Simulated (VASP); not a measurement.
# TlCrSe2 (R-3m) in VASP: further runs, part 2 of 3

VASP 6.6.1. The steps go on from the part before.

## 3. Single point, PBEsol

This run uses another cell than the first one, of 30.35 Å³/atom.

The input, INCAR:

```
SYSTEM = TlCrSe2
  PREC = Accurate
  ENCUT = 520
  EDIFF = 1E-7
  ISMEAR = 0
  SIGMA = 0.1
  LREAL = .False.
  LASPH = .True.
  NELM = 100
  ALGO = Normal
  ISIF = 2
  LWAVE = .False.
  LCHARG = .True.
  GGA = PS
  LELF = .True.
  LVHAR = .True.
  NBANDS = 26
```

The input, KPOINTS:

```
regular mesh
0
Gamma
  12 12 12
  0 0 0
```

The input, POSCAR:

```
TlCrSe2
1.0
    1.8962588833      1.0948055767      9.7465805793
   -1.8962588833      1.0948055767      9.7465805793
    0.0000000000     -2.1896111535      9.7465805793
Cr Tl Se
1 1 2
Direct
    0.0000000000      0.0000000000      0.0000000000
    0.5000000000      0.5000000000      0.5000000000
    0.3846323300      0.3846323300      0.3846323300
    0.6153676700      0.6153676700      0.6153676700
```

Potentials or basis: VASP PAW PBE potentials, release 64 (Cr_pv, Tl_d, Se).

Run with:

```console
cat potpaw_PBE.64/Cr_pv/POTCAR potpaw_PBE.64/Tl_d/POTCAR potpaw_PBE.64/Se/POTCAR > POTCAR
mpirun -np 1 vasp_std > vasp.out
```

Run time: 58 min. Hardware: 1 thread of Intel Xeon 6975P-C (Granite Rapids), shared host; peak memory 1.3 GiB.

It converged, with:

```
Free energy            : -19.9904 eV
Pressure               : -11.2 GPa
Largest force          : 1.449 eV/Å
Band gap on the k mesh : zero (an odd number of electrons rules out a gap without spin polarisation)
```

Forces on the atoms (eV/Å):
```
Cr   0.000  0.000  0.000
Tl   0.000  0.000  0.000
Se   0.000  0.000 -1.449
Se   0.000  0.000  1.449
```

Stress tensor (GPa, compression positive):
```
-12.05   0.00   0.00
  0.00 -12.05   0.00
  0.00   0.00  -9.58
```

Levels at points of the mesh, in eV from the Fermi level:
```
           k point  band 15  band 16  band 17  band 18  band 19  band 20  band 21  band 22
(0.00, 0.00, 0.00)    -2.18    -0.40    -0.40    -0.17    -0.17     0.06     1.99     1.99
(0.50, 0.00, 0.00)    -2.32    -1.68    -1.54    -0.90    -0.49    -0.06     0.16     1.38
(0.50, 0.50, 0.00)    -2.28    -2.22    -1.55    -0.75    -0.45    -0.06     0.16     1.81
(0.50, 0.50, 0.50)    -0.96    -0.40    -0.40    -0.24    -0.16    -0.16     1.39     1.98
```

Caveat: the cell stands under tension; the PAW data sets were made with another functional, which shifts forces and pressure a little; spin-orbit coupling is left out, which moves the levels of the heavy elements; an odd number of electrons without spin polarisation forces a metal; a magnetic or distorted state may lie lower; the run has no spin polarisation. Spin polarisation is off, so any magnetic state and its effect on volume and gap are missing.

## 4. Single point, PBEsol

This run uses another cell than the first one, of 20.58 Å³/atom.

The input, INCAR:

```
SYSTEM = TlCrSe2
ALGO     = Normal         ! electronic algorithm
EDIFF    = 1E-7           ! SCF threshold, eV
ENCUT    = 520            ! plane-wave cutoff, eV
GGA      = PS             ! functional
ISIF     = 2              ! what is computed and relaxed
ISMEAR   = 0              ! smearing method
LASPH    = .True.         ! aspherical terms in the spheres
LCHARG   = .True.         ! write CHGCAR
LELF     = .True.         ! ELF
LREAL    = .False.        ! projectors in reciprocal space
LVHAR    = .True.       
LWAVE    = .False.        ! write WAVECAR
NBANDS   = 26             ! bands
NELM     = 100            ! most SCF steps
PREC     = Accurate       ! precision mode
SIGMA    = 0.1            ! smearing width, eV
```

The input, KPOINTS:

```
k-points
0
Gamma
  12 12 12
  0 0 0
```

The input, POSCAR:

```
TlCrSe2
1.0
    1.6658412866      0.9617739153      8.5622572294
   -1.6658412866      0.9617739153      8.5622572294
    0.0000000000     -1.9235478305      8.5622572294
Cr Tl Se
1 1 2
Direct
    0.0000000000      0.0000000000      0.0000000000
    0.5000000000      0.5000000000      0.5000000000
    0.3846323300      0.3846323300      0.3846323300
    0.6153676700      0.6153676700      0.6153676700
```

Potentials or basis: VASP PAW PBE potentials, release 64 (Cr_pv, Tl_d, Se).

Run with:

```console
cat potpaw_PBE.64/Cr_pv/POTCAR potpaw_PBE.64/Tl_d/POTCAR potpaw_PBE.64/Se/POTCAR > POTCAR
mpirun -np 1 vasp_std > vasp.out
```

OUTCAR:

```text
SYSTEM = TlCrSe2
   EDIFF = 1E-7
   ENCUT = 520
   GGA = PS
   ISIF = 2
   ISMEAR = 0
   LASPH = .True.
   LREAL = .False.
   NELM = 100
   PREC = Accurate

 ion  position               nearest neighbor table
   1  0.000  0.000  0.000-   4 2.33   4 2.33   3 2.33   3 2.33   4 2.33   3 2.33
   2  0.500  0.500  0.500-   3 2.96   4 2.96
   3  0.385  0.385  0.385-   1 2.33   1 2.33   1 2.33   2 2.96
   4  0.615  0.615  0.615-   1 2.33   1 2.33   1 2.33   2 2.96

  LATTYP: Found a trigonal (rhomboedric) cell.
 ALAT       =     8.7756643691
 COS(alpha) =     0.9279328697
[... 895 lines left out ...]
  --------------------------------------------------------------------------------------
  -------------------------------------------------------------------------------------
  Total        2.8703730      2.8703730      7.3367369      0.0000000      0.0000000      0.0000000
  in kB       55.8731020     55.8731020    142.8128849      0.0000000      0.0000000      0.0000000
  external PRESSURE =      84.8530297 kB  Pullay stress =       0.0000000 kB

 VOLUME and BASIS-vectors are now :
 -----------------------------------------------------------------------------
  energy-cutoff  :      520.00
  volume of cell :       82.31
      direct lattice vectors                 reciprocal lattice vectors
     1.665841287  0.961773915  8.562257229     0.300148642  0.173290899  0.038930544
    -1.665841287  0.961773915  8.562257229    -0.300148642  0.173290899  0.038930544
     0.000000000 -1.923547830  8.562257229     0.000000000 -0.346581799  0.038930544

 POSITION                                       TOTAL-FORCE (eV/Angst)
 -----------------------------------------------------------------------------------
      0.00000      0.00000      0.00000        -0.000000     -0.000000      0.000000
      0.00000      0.00000     12.84339         0.000000     -0.000000      0.000000
      0.00000      0.00000      9.87996        -0.000000      0.000000      1.773426
      0.00000      0.00000     15.80681        -0.000000     -0.000000     -1.773426
 -----------------------------------------------------------------------------------
    total drift:                                0.000000     -0.000000      0.000000

  FREE ENERGIE OF THE ION-ELECTRON SYSTEM (eV)
  ---------------------------------------------------
  free  energy   TOTEN  =       -21.2177151527 eV

  energy  without entropy=      -21.1950399151  energy(sigma->0) =      -21.20637753
```

stdout:

```text
POSCAR found type information on POSCAR CrTlSe
 POSCAR found :  3 types and       4 ions
 scaLAPACK will be used
 -----------------------------------------------------------------------------
|                                                                             |
|                                                                             |
|     You enforced a specific xc type in the INCAR file but a different       |
|     I HOPE YOU KNOW WHAT YOU ARE DOING!                                     |
|                                                                             |
 -----------------------------------------------------------------------------

 LDA part: xc-table for (Slater+PW92), standard interpolation
 POSCAR, INCAR and KPOINTS ok, starting setup
 FFT: planning ... GRIDC
 FFT: planning ... GRID_SOFT
 FFT: planning ... GRID
 WAVECAR not read
 entering main loop
```

Wall time 25 min (1 thread of Intel Xeon 6975P-C (Granite Rapids), shared host); peak memory 1 GiB.

What came out:

- Free energy: -21.2177 eV
- Pressure: 8.5 GPa
- Largest force: 1.773 eV/Å
- Band gap on the k mesh: zero (an odd number of electrons rules out a gap without spin polarisation)

Forces in eV/Å, atoms in the order of the input:
```
Cr   0.000  0.000  0.000
Tl   0.000  0.000  0.000
Se   0.000  0.000  1.773
Se   0.000  0.000 -1.773
```

Levels at points of the mesh, in eV from the Fermi level:
```
           k point  band 14  band 15  band 16  band 17  band 18  band 19  band 20  band 21  band 22  band 23
(0.00, 0.00, 0.00)    -3.82    -3.42    -0.93    -0.93     0.15     0.15     0.22     3.17     3.41     3.41
(0.50, 0.00, 0.00)    -4.23    -3.63    -2.17    -1.81    -1.68    -1.10    -0.14     0.28     2.51     2.91
(0.50, 0.50, 0.00)    -3.62    -3.50    -2.87    -2.20    -1.45    -0.68    -0.14     0.30     3.03     3.03
(0.50, 0.50, 0.50)    -3.82    -1.02    -0.93    -0.93    -0.82     0.17     0.17     2.40     3.36     3.36
```

Caveat: the stress differs along the axes, from 6 to 14 GPa; the PAW data sets were made with another functional, which shifts forces and pressure a little; spin-orbit coupling is left out, which moves the levels of the heavy elements; an odd number of electrons without spin polarisation forces a metal; a magnetic or distorted state may lie lower; the run has no spin polarisation.

(Continued in part 3 of 3.)
